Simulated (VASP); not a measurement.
# LiBH4 (P1) in VASP: a series of runs

LiBH4 is run at these levels: PBEsol; tasks: single point, molecular dynamics.

Everything below comes from runs of VASP 6.6.1. Logs are shortened: lines on timing, memory, paths and dates and some standing lists are left out, and cuts for length are marked.

## Step 1: The cell of the first run

The typed cell holds 24 atoms: a = 5.823 Å, b = 5.823 Å, c = 5.117 Å, α = 89.93°, β = 89.76°, γ = 89.90°.

## Step 2: Single point, PBEsol

Contents of INCAR:

```
PREC = Accurate
ENCUT = 520
EDIFF = 1E-7
ISMEAR = -1
SIGMA = 0.05
LREAL = Auto
LASPH = True
NELM = 60
ALGO = Normal
ISIF = 2
LWAVE = False
LCHARG = True
GGA = PS
LELF = True
LVHAR = True
NBANDS = 38
```

Contents of KPOINTS:

```
Automatic mesh
0
Gamma
  2 2 2
```

Contents of POSCAR:

```
LiBH4
1.0
   -4.1133730000     -4.1211670000      0.0000000000
    4.1139070000     -4.1211670000      0.0000000000
   -0.0107130000     -0.0193140000      5.1173090000
Li B H
4 4 16
Direct
    0.7970643301      0.3622579068      0.9495420347
    0.2094765404      0.4726528087      0.0274949197
    0.5377104321      1.1821725913      0.4802133309
    0.5201829632     -0.3299513210      0.5138052050
    0.2388291979      0.6038966637      0.6516510924
    0.8169466182      0.5022962974      0.3354888282
    0.6652154479     -0.0358528212      0.8331527371
    0.2580139390      1.0836693368      0.1967049479
    0.8622434127      0.7360843971      0.2290657062
    0.6155335979      0.4747089396      0.2603516809
    0.1604311696      1.1044808239      0.4497481000
    0.7839992307     -0.1205795733      0.6128611737
    0.3742418673      0.6749888694      0.7789641001
    0.0803642515      0.7461336791      0.7333541906
    0.1677781662      0.3830245504      0.7274526514
    0.9315265434      0.3685764321      0.2308439846
    0.3850901154     -0.1049031946      0.3004508815
    0.3341440428      0.2037690857     -0.0067222831
    0.8381431046      0.4401109703      0.5489017763
    0.2280013324      0.6178544406      0.4238946681
    0.8254477683      0.9468165035      0.9838960282
    0.6622953862      0.1640184944      0.7363831264
    0.4950639250      0.8710225498      0.9076059312
    0.0373150764      0.9961478349      0.0997594634
```

Potentials or basis: VASP PAW PBE potentials, release 64 (Li_sv, B, H).

On the command line:

```bash
cat potpaw_PBE.64/Li_sv/POTCAR potpaw_PBE.64/B/POTCAR potpaw_PBE.64/H/POTCAR > POTCAR
mpirun -np 1 vasp_std > vasp.out
```

OUTCAR:

```text
PREC = Accurate
   ENCUT = 520
   EDIFF = 1E-7
   ISMEAR = -1
   LREAL = Auto
   LASPH = True
   NELM = 60
   ISIF = 2
   GGA = PS

 ion  position               nearest neighbor table
   1  0.797  0.362  0.950-  16 1.64   6 2.14   2 2.52
   2  0.209  0.473  0.027-  15 1.64  18 1.73   5 2.08   1 2.52
   3  0.538  0.182  0.480-  22 1.50   8 2.26   7 2.33
   4  0.520  0.670  0.514-  13 1.60   5 1.82   6 2.18
   5  0.239  0.604  0.652-  13 1.11  20 1.17  14 1.31  15 1.41   4 1.82   2 2.08
   6  0.817  0.502  0.335-  16 1.16  19 1.16  10 1.25   9 1.49   1 2.14   4 2.18
   7  0.665  0.964  0.833-  23 1.19  21 1.22  22 1.26  12 1.41   3 2.33
   8  0.258  0.084  0.197-  18 1.33  11 1.42  17 1.43  24 1.47   3 2.26
   9  0.862  0.736  0.229-   6 1.49
  10  0.616  0.475  0.260-   6 1.25
  11  0.160  0.104  0.450-   8 1.42
  12  0.784  0.879  0.613-   7 1.41
  13  0.374  0.675  0.779-   5 1.11   4 1.60
  14  0.080  0.746  0.733-   5 1.31
  15  0.168  0.383  0.727-   5 1.41   2 1.64
  16  0.932  0.369  0.231-   6 1.16   1 1.64
  17  0.385  0.895  0.300-   8 1.43
  18  0.334  0.204  0.993-   8 1.33   2 1.73
  19  0.838  0.440  0.549-   6 1.16
  20  0.228  0.618  0.424-   5 1.17
  21  0.825  0.947  0.984-   7 1.22
  22  0.662  0.164  0.736-   7 1.26   3 1.50
  23  0.495  0.871  0.908-   7 1.19
  24  0.037  0.996  0.100-   8 1.47

  LATTYP: Found a triclinic cell.
 ALAT       =     5.8227016821
 B/A-ratio  =     0.8788629301
 C/A-ratio  =     1.0000647895
 COS(alpha) =     0.0011921274
 COS(beta)  =     0.0018280944
 COS(gamma) =     0.0041501978

  Lattice vectors:

 A1 = (   4.1133730000,   4.1211670000,   0.0000000000)
 A2 = (   0.0107130000,   0.0193140000,  -5.1173090000)
 A3 = (  -4.1139070000,   4.1211670000,   0.0000000000)

Analysis of symmetry for initial positions (statically):
=====================================================================
 Subroutine PRICEL returns:
 Original cell was already a primitive cell.

 Routine SETGRP: Setting up the symmetry group for a
 triclinic supercell.

 Subroutine GETGRP returns: Found  1 space group operations
 (whereof  1 operations were pure point group operations)
 out of a pool of  2 trial point group operations.

The static configuration has the point symmetry C_1 .

Analysis of symmetry for dynamics (positions and initial velocities):
[... 140 lines left out ...]
   EDIFFG = 0.1E-05   stopping-criterion for IOM
   NSW    =      0    number of steps for IOM
   IBRION =     -1    ionic relax: 0-MD 1-quasi-New 2-CG
   NFREE  =      0    steps in history (QN), initial steepest desc. (CG)
   ISIF   =      2    stress and relaxation
   ISYM   =      2    0-nonsym 1-usesym 2-fastsym
   POTIM  = 0.5000    time-step for ionic-motion
   TEBEG  =    0.0;   TEEND  =   0.0 temperature during run
   PSTRESS=    0.0 pullay stress
   NELECT =      40.0000    total number of electrons
   NUPDOWN=      -1.0000    fix difference up-down
   EMIN   =  10.00;   EMAX   =-10.00  energy-range for DOS
   EFERMI =   0.00;   METHOD = LEGACY
   ISMEAR =    -1;   SIGMA  =   0.05  broadening in eV -4-tet -1-fermi 0-gaus
   EFERMI_NEDOS =   21; number of points for ismear=-14 and -15
   IALGO  =     38    algorithm
   IMIX   =      4    mixing-type and parameters
     AMIX     =   0.40;   BMIX     =  1.00
     AMIX_MAG =   1.60;   BMIX_MAG =  1.00
  volume/ion in A,a.u.               =       7.23        48.79
  Fermi-wavevector in a.u.,A,eV,Ry     =   1.003819  1.896943 13.709948  1.007653
  Thomas-Fermi vector in A             =   2.136395
   LORBIT       =      0    0 simple, 1 ext, 2 COOP (PROOUT), +10 PAW based schemes
   GGA     = PS    functional components
   LHFCALC =     F    Hartree Fock is set to
   AEXX    =    0.0000 exact exchange contribution
   IVDW    =     0    specifies the selected vdW correction
   LEPSILON=     F    determine dielectric tensor
   LRPA    =     F    only Hartree local field effects (RPA)
 non-spin polarized calculation
  energy-cutoff  :      520.00
  volume of cell :      173.51
 maximum number of plane-waves:      4680
 NGX is ok and might be reduce to    48
   NGX = 21   NGY = 21   NGZ = 19

 number of electron      40.0000013 magnetization

 Free energy of the ion-electron system (eV)
  ---------------------------------------------------
  ext. energy  EPLUGINS =         0.00000000
  ---------------------------------------------------
  free energy    TOTEN  =       -88.40612182 eV

  energy without entropy =      -88.40612182  energy(sigma->0) =      -88.40612182

 E-fermi :   0.9103     XC(G=0):  -8.5185

 val. band max:       -0.4011460374   @ k =   0.5000   0.5000   0.5000
 cond. band min:       2.5970681457   @ k =   0.0000   0.0000   0.5000
 fundamental gap:      2.9982141831
 Fermi energy:         0.9103156221

 k-point     1 :       0.0000    0.0000    0.0000
  band No.  band energies     occupation
      1     -45.6648      2.00000
      2     -45.1644      2.00000
      3     -45.0159      2.00000
      4     -44.4798      2.00000
      5     -10.0916      2.00000
      6      -8.8095      2.00000
[... 269 lines left out ...]
     31       7.3167      0.00000
     32       7.5158      0.00000
 [bands above 32 left out]

------------------------ aborting loop because EDIFF is reached ----------------------------------------

  FORCE on cell =-STRESS in cart. coord.  units (eV):
  Direction    XX          YY          ZZ          XY          YZ          ZX
  --------------------------------------------------------------------------------------
  -------------------------------------------------------------------------------------
  Total        0.5817195      2.1899731      4.1202441      5.4592108     -8.4940610      2.0383749
  in kB        5.3716297     20.2223317     38.0465601     50.4106516    -78.4346254     18.8224660
  external PRESSURE =      21.2135072 kB  Pullay stress =       0.0000000 kB

 VOLUME and BASIS-vectors are now :
 -----------------------------------------------------------------------------
  energy-cutoff  :      520.00
  volume of cell :      173.51
      direct lattice vectors                 reciprocal lattice vectors
    -4.113373000 -4.121167000  0.000000000    -0.121546854 -0.121332732 -0.000712396
     4.113907000 -4.121167000  0.000000000     0.121546854 -0.121316983 -0.000203424
    -0.010713000 -0.019314000  5.117309000     0.000000000  0.000000000  0.195415207

 POSITION                                       TOTAL-FORCE (eV/Angst)
 -----------------------------------------------------------------------------------
     -1.79850     -4.79610      4.85910         0.011846      0.399181     -0.718768
      1.08250     -2.81170      0.14070         0.388088     -0.533328      1.234265
     -1.46751     -2.97603      2.45740         0.309492      0.695622     -1.091009
      0.61131     -4.91507      2.62930        -0.724416     -2.514565     -0.964508
      1.49500     -3.48560      3.33470         2.701308      6.293891      1.399330
     -1.29760     -5.44330      1.71680         2.816776     -1.858722     -2.165347
[... 16 lines left out ...]
      1.53720     -5.64740      4.64450         0.340325     -0.559488     -0.240778
      3.94350     -4.26100      0.51050        -1.602821     -2.587833      0.808091
 -----------------------------------------------------------------------------------
    total drift:                                0.006243     -0.004383      0.000024

  FREE ENERGIE OF THE ION-ELECTRON SYSTEM (eV)
  ---------------------------------------------------
  free  energy   TOTEN  =       -88.4061218230 eV

  energy  without entropy=      -88.4061218230  energy(sigma->0) =      -88.40612182
```

Wall time 1.8 min (1 thread of Intel Xeon Platinum 8259CL at 2.50GHz (Skylake/Cascade Lake), shared host); peak memory 0.3 GiB.

Results:

```
Free energy            : -88.4061 eV
Largest force          : 6.991 eV/Å
Band gap on the k mesh : 3.00 eV (least direct gap 3.30 eV)
```

Forces on the atoms (eV/Å):
```
Li   0.012  0.399 -0.719
Li   0.388 -0.533  1.234
Li   0.309  0.696 -1.091
Li  -0.724 -2.515 -0.965
B    2.701  6.294  1.399
B    2.817 -1.859 -2.165
B   -1.529 -1.353 -2.576
B   -0.044  3.660  1.471
H   -1.696  2.194  1.446
H   -0.193  0.344 -0.276
H   -0.073 -1.581 -2.069
H    1.248  0.708  1.448
H   -1.398 -1.611  1.564
H   -1.264  0.223 -0.356
H    0.764 -1.649 -1.066
H   -1.557  0.109 -0.570
H    1.670 -0.854 -1.608
H   -0.453  0.694  2.000
H    0.198 -0.157  1.461
H   -0.325 -0.188 -0.772
H    0.560 -0.011  0.097
H   -0.149  0.137  1.543
H    0.340 -0.559 -0.241
H   -1.603 -2.588  0.808
```

Caveat: the k points lie up to 0.61 Å⁻¹ apart; the cutoff is under 1.25 times the usual one of these potentials, so pressure, stress and relaxed cells hold a basis-set (Pulay) error; the atoms stand as in a frame of molecular dynamics; the PAW data sets were made with another functional, which shifts forces and pressure a little. A k mesh can miss the band edges.

(Continued in part 2 of 3.)
